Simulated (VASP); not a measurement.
# The (1 0 0) face of GaNi: what the settings do to the work function, part 3 of 6

Aim: find which settings matter for a slab model of the (1 0 0) face of GaNi, and what they cost. The start is a cell from a database of measured crystal structures.

VASP 6.6.1, plane waves and PAW; the level of theory is named at each step.

So far, highest filled level below the vacuum (eV): step 2 (the base run) 4.45; step 3 (another mesh, mesh points along a 3, k-mesh 3×3×1) 4.24.

The database entry behind the starting cell differs from later determinations by our own check (about 0.2 % long), so it need not match the best structure at ambient conditions.

## 7. Another vacuum, vacuum width 5

Level of this step: PBEsol, spin-polarised from a ferromagnetic start; plane waves and PAW (Ga_d, Ni_pv) (VASP).

Too little vacuum lets the faces of neighbouring images overlap, and too much only costs plane waves.

Input file INCAR:

```
SYSTEM = Ga4Ni3
PREC = Normal
ENCUT = 450
EDIFF = 1E-06
NELM = 120
ISMEAR = 0
SIGMA = 0.05
LREAL = .FALSE.
ALGO = Normal
GGA = PS
NBANDS = 65
ISPIN = 2
MAGMOM = 0 0 0 0 1 1 1
LMAXMIX = 4
LORBIT = 11
LWAVE = .FALSE.
LCHARG = .FALSE.
KPAR = 4
IDIPOL = 3
LDIPOL = .TRUE.
DIPOL = 0.5 0.5 0.5
LVHAR = .TRUE.
LVACPOTAV = .TRUE.
```

Input file POSCAR:

```
Ga4Ni3
1.0
    2.8860000000      0.0000000000      0.0000000000
    0.0000000000      2.8860000000      0.0000000000
    0.0000000000      0.0000000000     13.6579999700
Ga Ni
4 3
Direct
    0.0000000000      0.0000000000      0.1830429057
    0.0000000000      0.0000000000      0.3943476294
    0.0000000000      0.0000000000      0.6056523706
    0.0000000000      0.0000000000      0.8169570943
    0.5000000000      0.5000000000      0.2886952762
    0.5000000000      0.5000000000      0.5000000000
    0.5000000000      0.5000000000      0.7113047238
```

Input file KPOINTS:

```
Automatic mesh
0
Gamma
9 9 1
0 0 0
```

Potentials, in the order of the species: Ga_d and Ni_pv (PBE family, release 64).

On the command line:

```console
> mpirun -np 4 vasp_std
```

The program printed:

```text
[... set-up lines as in an earlier step ...]
 entering main loop
       N       E                     dE             d eps       ncg     rms          rms(c)
DAV:   1     0.123770968727E+04    0.12377E+04   -0.47852E+04  4749   0.264E+03
DAV:   2     0.156808918803E+03   -0.10809E+04   -0.10322E+04  3900   0.808E+02
DAV:   3    -0.254604512060E+02   -0.18227E+03   -0.17466E+03  4234   0.255E+02
DAV:   4    -0.359730986583E+02   -0.10513E+02   -0.10366E+02  4731   0.647E+01
DAV:   5    -0.362444675139E+02   -0.27137E+00   -0.27106E+00  4958   0.111E+01    0.195E+01
DAV:   6    -0.408451108243E+02   -0.46006E+01   -0.50855E+01  4300   0.629E+01    0.318E+01
DAV:   7    -0.333180625054E+02    0.75270E+01   -0.14299E+01  4572   0.428E+01    0.767E+00
DAV:   8    -0.331946855875E+02    0.12338E+00   -0.36755E+00  5244   0.213E+01    0.671E+00
DAV:   9    -0.330613247464E+02    0.13336E+00   -0.16341E+00  4564   0.134E+01    0.358E+00
DAV:  10    -0.330368970219E+02    0.24428E-01   -0.58327E-01  4535   0.725E+00    0.153E+00
DAV:  11    -0.330573220597E+02   -0.20425E-01   -0.10363E-01  4622   0.301E+00    0.972E-01
DAV:  12    -0.330941095839E+02   -0.36788E-01   -0.29095E-02  4527   0.131E+00    0.552E-01
DAV:  13    -0.330999703299E+02   -0.58607E-02   -0.84707E-03  4925   0.102E+00    0.198E-01
DAV:  14    -0.331007432265E+02   -0.77290E-03   -0.18535E-03  4718   0.261E-01    0.136E-01
DAV:  15    -0.331009577362E+02   -0.21451E-03   -0.71125E-04  4492   0.190E-01    0.483E-02
DAV:  16    -0.331009953470E+02   -0.37611E-04   -0.66692E-05  4508   0.591E-02    0.354E-02
DAV:  17    -0.331010142479E+02   -0.18901E-04   -0.25654E-05  4232   0.468E-02    0.157E-02
DAV:  18    -0.331010268599E+02   -0.12612E-04   -0.59355E-06  3752   0.169E-02    0.107E-02
DAV:  19    -0.331010423766E+02   -0.15517E-04   -0.11871E-05  3122   0.133E-02    0.504E-03
DAV:  20    -0.331010476463E+02   -0.52698E-05   -0.62356E-06  3125   0.711E-03    0.337E-03
DAV:  21    -0.331010482510E+02   -0.60461E-06   -0.76436E-07  2764   0.492E-03
 -----------------------------------------------------------------------------
|                                                                             |
|           W    W    AA    RRRRR   N    N  II  N    N   GGGG   !!!           |
|           W    W   A  A   R    R  NN   N  II  NN   N  G    G  !!!           |
|           W    W  A    A  R    R  N N  N  II  N N  N  G       !!!           |
|           W WW W  AAAAAA  RRRRR   N  N N  II  N  N N  G  GGG   !            |
|           WW  WW  A    A  R   R   N   NN  II  N   NN  G    G                |
|           W    W  A    A  R    R  N    N  II  N    N   GGGG   !!!           |
|                                                                             |
|     The minimum charge density times volume of the cell along the axis      |
|     of the dipole correction is larger 1E-1, which could mean that your     |
|     workfunction is not accurate as there is no field free region in        |
|     your cell. Please consider either increasing the size of your cell      |
|     along the dipole correction (vacuum dimension) or perhaps               |
|     increasing the precision of your calculation.                           |
|                                                                             |
 -----------------------------------------------------------------------------

 [... a notice as in an earlier step ...]

   1 F= -.33101048E+02 E0= -.33098530E+02  d E =-.503573E-02  mag=     0.0000
 -----------------------------------------------------------------------------
|                                                                             |
|           W    W    AA    RRRRR   N    N  II  N    N   GGGG   !!!           |
|           W    W   A  A   R    R  NN   N  II  NN   N  G    G  !!!           |
|           W    W  A    A  R    R  N N  N  II  N N  N  G       !!!           |
|           W WW W  AAAAAA  RRRRR   N  N N  II  N  N N  G  GGG   !            |
|           WW  WW  A    A  R   R   N   NN  II  N   NN  G    G                |
|           W    W  A    A  R    R  N    N  II  N    N   GGGG   !!!           |
|                                                                             |
|     The minimum charge density times volume of the cell along the axis      |
|     of the dipole correction is larger 1E-1, which could mean that your     |
|     workfunction is not accurate as there is no field free region in        |
|     your cell. Please consider either increasing the size of your cell      |
|     along the dipole correction (vacuum dimension) or perhaps               |
|     increasing the precision of your calculation.                           |
|                                                                             |
 -----------------------------------------------------------------------------

 [... a notice as in an earlier step ...]
```

Run time: 19 s. Hardware: 4 MPI ranks of Intel Xeon 6975P-C (Granite Rapids), shared host; peak memory 0.94 GiB.

OUTCAR, selected parts (step 7):

```text
   ENCUT  =  450.0 eV  33.07 Ry    5.75 a.u.   4.99  4.99 23.62*2*pi/ulx,y,z

   NELECT =     100.0000    total number of electrons

 dipolmoment           0.000000      0.000000      0.000000 electrons x Angstroem

 E-fermi :   5.5464

 spin component 1
 k-point     1 :       0.0000    0.0000    0.0000
  band No.  band energies     occupation
    ...
     46       4.1070      1.00000
     47       4.1093      1.00000
     48       4.1101      1.00000
     49       4.6370      1.00000
     50       5.1967      1.00000
     51       5.8684      0.00000
     52       8.9284      0.00000
     53      10.8322      0.00000
     54      10.8322      0.00000
     55      11.4589      0.00000
    ...

 k-point     2 :       0.1111    0.0000    0.0000
  band No.  band energies     occupation
    ...
     46       4.0036      1.00000
     47       4.0525      1.00000
     48       4.0541      1.00000
     49       4.6761      1.00000
     50       5.3250      1.00000
     51       6.1169      0.00000
     52       9.1286      0.00000
     53       9.2199      0.00000
     54      10.1992      0.00000
     55      11.1909      0.00000
    ...

  Total       -2.3786157     -2.3786157     -1.5046559      0.0000000      0.0000000      0.0000000
  in kB      -33.5007935    -33.5007935    -21.1918077      0.0000000      0.0000000      0.0000000
  external PRESSURE =     -29.3977982 kB  Pullay stress =       0.0000000 kB

 POSITION                                       TOTAL-FORCE (eV/Angst)
 -----------------------------------------------------------------------------------
      0.00000      0.00000      2.50000         0.000000      0.000000     -0.048262
      0.00000      0.00000      5.38600         0.000000      0.000000     -0.076077
      0.00000      0.00000      8.27200        -0.000000      0.000000      0.076077
      0.00000      0.00000     11.15800        -0.000000      0.000000      0.048262
      1.44300      1.44300      3.94300        -0.000000     -0.000000      0.120230
      1.44300      1.44300      6.82900         0.000000      0.000000      0.000000
      1.44300      1.44300      9.71500         0.000000      0.000000     -0.120230
 -----------------------------------------------------------------------------------
    total drift:                                0.000000      0.000000      0.000000

  FREE ENERGIE OF THE ION-ELECTRON SYSTEM (eV)
  ---------------------------------------------------
  free  energy   TOTEN  =       -33.1010482510 eV

  energy  without entropy=      -33.0960125249  energy(sigma->0) =      -33.09853039

 magnetization (x)
# of ion       s       p       d       tot
------------------------------------------
    1        0.000   0.000  -0.000   0.000
    2        0.000  -0.000  -0.000  -0.000
    3        0.000  -0.000  -0.000  -0.000
    4        0.000   0.000  -0.000   0.000
    5        0.000   0.000   0.000   0.000
    6       -0.000  -0.000  -0.000  -0.000
    7        0.000   0.000   0.000   0.000
--------------------------------------------------
tot          0.000   0.000   0.000   0.000

[... 3 parts as in an earlier step ...]

[... 18 further parts left out ...]
```

Numbers from this step:

```
electronic cycles       : 21
free energy (TOTEN)     : -33.10 eV
energy at zero smearing : -33.10 eV
Fermi energy            : 5.546 eV
```

Force by atom:

| atom | x (eV/Å) | y (eV/Å) | z (eV/Å) | size |
| --- | --- | --- | --- | --- |
| Ga1 | 0.000 | 0.000 | -0.048 | 0.048 |
| Ga2 | 0.000 | 0.000 | -0.076 | 0.076 |
| Ga3 | 0.000 | 0.000 | 0.076 | 0.076 |
| Ga4 | 0.000 | 0.000 | 0.048 | 0.048 |
| Ni5 | 0.000 | 0.000 | 0.120 | 0.120 |
| Ni6 | 0.000 | 0.000 | 0.000 | 0.000 |
| Ni7 | 0.000 | 0.000 | -0.120 | 0.120 |

The program found no flat vacuum in this gap and printed no vacuum level, so no level below the vacuum can be given.

## 8. Another vacuum, vacuum width 8

INCAR is that of step 7.

Input file POSCAR:

```
Ga4Ni3
1.0
    2.8860000000      0.0000000000      0.0000000000
    0.0000000000      2.8860000000      0.0000000000
    0.0000000000      0.0000000000     16.6579999700
Ga Ni
4 3
Direct
    0.0000000000      0.0000000000      0.2401248654
    0.0000000000      0.0000000000      0.4133749504
    0.0000000000      0.0000000000      0.5866250496
    0.0000000000      0.0000000000      0.7598751346
    0.5000000000      0.5000000000      0.3267499150
    0.5000000000      0.5000000000      0.5000000000
    0.5000000000      0.5000000000      0.6732500850
```

KPOINTS is that of step 7.

On the command line:

```console
> mpirun -np 4 vasp_std
```

The program printed:

```text
[... set-up lines as in an earlier step ...]
 entering main loop
       N       E                     dE             d eps       ncg     rms          rms(c)
DAV:   1     0.122263211926E+04    0.12226E+04   -0.49795E+04  4870   0.250E+03
DAV:   2     0.150872002009E+03   -0.10718E+04   -0.10247E+04  3900   0.790E+02
DAV:   3    -0.256590251134E+02   -0.17653E+03   -0.17007E+03  4262   0.249E+02
DAV:   4    -0.359686951724E+02   -0.10310E+02   -0.10211E+02  4733   0.634E+01
[...]
DAV:  22    -0.330497538631E+02   -0.48413E-04   -0.20337E-05  3873   0.149E-02    0.390E-03
DAV:  23    -0.330497551287E+02   -0.12657E-05   -0.23546E-06  3068   0.683E-03    0.186E-03
DAV:  24    -0.330497551770E+02   -0.48225E-07   -0.30667E-07  2716   0.390E-03
 [... a notice as in an earlier step ...]

   1 F= -.33049755E+02 E0= -.33046996E+02  d E =-.551870E-02  mag=     0.0003
 [... a notice as in an earlier step ...]
```

Elapsed: 26 s, on 4 MPI ranks; peak memory 1.1 GiB.

Parts of OUTCAR (step 8):

```text
  Total       -2.7599372     -2.7599372     -0.2412744      0.0000000      0.0000000      0.0000000
  in kB      -31.8708964    -31.8708964     -2.7861621      0.0000000      0.0000000      0.0000000
  external PRESSURE =     -22.1759850 kB  Pullay stress =       0.0000000 kB

 POSITION                                       TOTAL-FORCE (eV/Angst)
 -----------------------------------------------------------------------------------
      0.00000      0.00000      4.00000        -0.000000      0.000000     -0.078298
      0.00000      0.00000      6.88600        -0.000000      0.000000     -0.027642
      0.00000      0.00000      9.77200        -0.000000     -0.000000      0.027642
      0.00000      0.00000     12.65800        -0.000000     -0.000000      0.078298
      1.44300      1.44300      5.44300         0.000000     -0.000000      0.156382
      1.44300      1.44300      8.32900        -0.000000      0.000000     -0.000000
      1.44300      1.44300     11.21500        -0.000000      0.000000     -0.156382
 -----------------------------------------------------------------------------------
    total drift:                                0.000000      0.000000      0.000000

  FREE ENERGIE OF THE ION-ELECTRON SYSTEM (eV)
  ---------------------------------------------------
  free  energy   TOTEN  =       -33.0497551770 eV

  energy  without entropy=      -33.0442364727  energy(sigma->0) =      -33.04699582

 magnetization (x)
# of ion       s       p       d       tot
------------------------------------------
    1        0.000   0.000   0.000   0.000
    2        0.000   0.000  -0.000   0.000
    3        0.000   0.000  -0.000   0.000
    4        0.000   0.000   0.000   0.000
    5       -0.000   0.000   0.000   0.000
    6       -0.000  -0.000  -0.000  -0.000
    7       -0.000   0.000   0.000   0.000
--------------------------------------------------
tot          0.000   0.000   0.000   0.000

[... 1 part as in an earlier step ...]

[... 2 further parts left out ...]
[key lines of the parts left out:]
E-fermi :   3.6958
```

The program found no flat vacuum in this gap and printed no vacuum level, so no level below the vacuum can be given.

## 9. Another vacuum, vacuum width 24

INCAR is that of step 8.

Input file POSCAR:

```
Ga4Ni3
1.0
    2.8860000000      0.0000000000      0.0000000000
    0.0000000000      2.8860000000      0.0000000000
    0.0000000000      0.0000000000     32.6579999700
Ga Ni
4 3
Direct
    0.0000000000      0.0000000000      0.3674444244
    0.0000000000      0.0000000000      0.4558148057
    0.0000000000      0.0000000000      0.5441851943
    0.0000000000      0.0000000000      0.6325555756
    0.5000000000      0.5000000000      0.4116296187
    0.5000000000      0.5000000000      0.5000000000
    0.5000000000      0.5000000000      0.5883703813
```

KPOINTS is that of step 8.

On the command line:

```console
> mpirun -np 4 vasp_std
```

The program printed:

```text
[... set-up lines as in an earlier step ...]
 entering main loop
       N       E                     dE             d eps       ncg     rms          rms(c)
DAV:   1     0.107207261259E+04    0.10721E+04   -0.53502E+04  5183   0.194E+03
DAV:   2     0.101589802448E+03   -0.97048E+03   -0.93515E+03  3956   0.666E+02
DAV:   3    -0.291429754512E+02   -0.13073E+03   -0.12715E+03  4611   0.211E+02
DAV:   4    -0.360215233681E+02   -0.68785E+01   -0.68296E+01  4597   0.495E+01
[...]
DAV:  35    -0.330473799281E+02   -0.28610E-04   -0.41065E-07  2532   0.355E-03    0.937E-04
DAV:  36    -0.330473866920E+02   -0.67639E-05   -0.35678E-07  2529   0.236E-03    0.510E-04
DAV:  37    -0.330473876645E+02   -0.97242E-06   -0.98844E-08  2584   0.168E-03
 [... a notice as in an earlier step ...]

   1 F= -.33047388E+02 E0= -.33044691E+02  d E =-.539254E-02  mag=     0.0000
```

The job ended after 76 s (4 MPI ranks; peak memory 1.8 GiB; 5 min of CPU time).

Parts of OUTCAR (step 9):

```text
  Total       -2.7545797     -2.7545797     -0.1893436      0.0000000     -0.0000000      0.0000000
  in kB      -16.2249619    -16.2249619     -1.1152673      0.0000000     -0.0000000      0.0000000
  external PRESSURE =     -11.1883970 kB  Pullay stress =       0.0000000 kB

 POSITION                                       TOTAL-FORCE (eV/Angst)
 -----------------------------------------------------------------------------------
      0.00000      0.00000     12.00000         0.000000     -0.000000     -0.084651
      0.00000      0.00000     14.88600         0.000000     -0.000000     -0.029770
      0.00000      0.00000     17.77200        -0.000000     -0.000000      0.029770
      0.00000      0.00000     20.65800        -0.000000     -0.000000      0.084651
      1.44300      1.44300     13.44300        -0.000000      0.000000      0.103867
      1.44300      1.44300     16.32900        -0.000000      0.000000      0.000000
      1.44300      1.44300     19.21500        -0.000000      0.000000     -0.103867
 -----------------------------------------------------------------------------------
    total drift:                                0.000000      0.000000     -0.000000

  FREE ENERGIE OF THE ION-ELECTRON SYSTEM (eV)
  ---------------------------------------------------
  free  energy   TOTEN  =       -33.0473876645 eV

  energy  without entropy=      -33.0419951276  energy(sigma->0) =      -33.04469140

 magnetization (x)
# of ion       s       p       d       tot
------------------------------------------
    1       -0.000  -0.000   0.000  -0.000
    2       -0.000   0.000   0.000  -0.000
    3       -0.000   0.000   0.000  -0.000
    4       -0.000  -0.000   0.000  -0.000
    5       -0.000  -0.000  -0.000  -0.000
    6       -0.000  -0.000   0.000   0.000
    7       -0.000  -0.000  -0.000  -0.000
--------------------------------------------------
tot         -0.000  -0.000  -0.000  -0.000

[... 1 part as in an earlier step ...]

[... 2 further parts left out ...]
[key lines of the parts left out:]
E-fermi :  -0.3016
```

Against the base run its depth below the vacuum changes by -0.00 eV and the energy by +0.1 meV an atom.

## 10. The series together

Times are for 4 MPI ranks of Intel Xeon 6975P-C (Granite Rapids), shared host. Results by setting:

| no. | vacuum width | electronic cycles | free energy (TOTEN) (eV) | pressure (GPa) | moment of the cell, from the last line of the log (μB) | time | memory (GiB) |
| --- | --- | --- | --- | --- | --- | --- | --- |
| 1 | 5 | 21 | -33.10 | -2.940 | 0 | 19 s | 0.94 |
| 2 | 8 | 24 | -33.05 | -2.218 | 3.00e-4 | 26 s | 1.1 |
| 3 | 24 | 37 | -33.05 | -1.119 | 0 | 76 s | 1.8 |

[end of part 3 of 6]

[Lines on the potential files, build, host, timing and source positions are cut from VASP's logs without a mark.]

[Logs are printed without paths, hosts, clocks, repeated set-up lines and the standing remarks that a program may print on its own settings, such as how far it seeks lower states.]

[Hosts, paths, dates, database ids (printed as entryN), source tags and the programs' standing remarks are cut or masked in the printed files.]

[Runs that stopped without an error message from VASP are left out.]

[In band tables of VASP the shares of atoms and orbitals are scaled to a sum of 1 inside the atoms' spheres.]
